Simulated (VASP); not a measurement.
# MnAu: convergence, energy along a vibration (SMASS = -2)

MnAu, Pm-3m (no. 221), atoms displaced along the mode, 2 atoms in the cell. R2SCAN, energy along a line of displacements; PAW potentials Au, Mn (PBE set). VASP 6.6.1.

Wanted: harmonic frequency within 1 %.

Space group without the displacement: Pm-3m (no. 221); Mode: optical mode at Gamma along [111]; Step along the mode (Å): 0.02.

POSCAR:
```
MnAu
1.0
    3.2077580700      0.0000000000      0.0000000000
    0.0000000000      3.2077580700      0.0000000000
    0.0000000000      0.0000000000      3.2077580700
Au Mn
1 1
Direct
   -0.0031402543     -0.0031402543     -0.0031402543
    0.5112585939      0.5112585939      0.5112585939

    0.0025182941   0.0025182941   0.0025182941
   -0.0090287113  -0.0090287113  -0.0090287113
```

## k mesh

| k mesh | Harmonic frequency (THz) | Time (s) |
|---|---|---|
| 3 × 3 × 3 | 4.491 | 116 |
| 4 × 4 × 4 | 4.987 | 215 |
| 5 × 5 × 5 | 4.888 | 317 |
| 6 × 6 × 6 | 4.888 | 593 |
| 7 × 7 × 7 | 5.014 | 809 |
| 9 × 9 × 9 (reference) | 4.928 | 1694 |
| 12 × 12 × 12 | ran out of time | 2460 |

## Question

The rows run from the loosest to the tightest. For each series: choose the loosest value from which every tighter one stays within half of the tolerance.

## Answer

- k mesh: 9 × 9 × 9, the tightest run that gave a result, since the next looser one is off by more than half of the tolerance (convergence isn't shown beyond it)

The chosen settings are those of the reference run.

## The input

INCAR:
```
SYSTEM = MnAu
  METAGGA = R2SCAN
  LMIXTAU = .True.
  PREC = Accurate
  ENCUT = 360
  EDIFF = 1E-7
  ALGO = Normal
  LREAL = .False.
  LASPH = .True.
  ISMEAR = 1
  SIGMA = 0.15
  ISYM = 0
  LWAVE = .False.
  LCHARG = .False.
  IBRION = 0
  SMASS = -2
  POTIM = 1
  NSW = 9
  NELMIN = 4
  IWAVPR = 11
  KPAR = 2
  ISPIN = 2
  MAGMOM = 0 4
```

KPOINTS:
```
Automatic mesh
0
Gamma
  9 9 9
  0 0 0
```

Commands:
```
cat potpaw_PBE.64/Au/POTCAR potpaw_PBE.64/Mn/POTCAR > POTCAR
mpirun -np 2 vasp_std > vasp.out
```

The chosen input took VASP 6.6.1 1694 s on 2 cores (Intel Xeon Platinum 8259CL @ 2.50GHz (Skylake/Cascade Lake)), a shared host.

## An input that fails: POTIM multiplies the typed steps tenfold

It runs to its end, but against the unchanged starting input it is off by 2848 % in the harmonic frequency.

Changes against the starting input:
```
- POTIM = 1
+ POTIM = 10
```
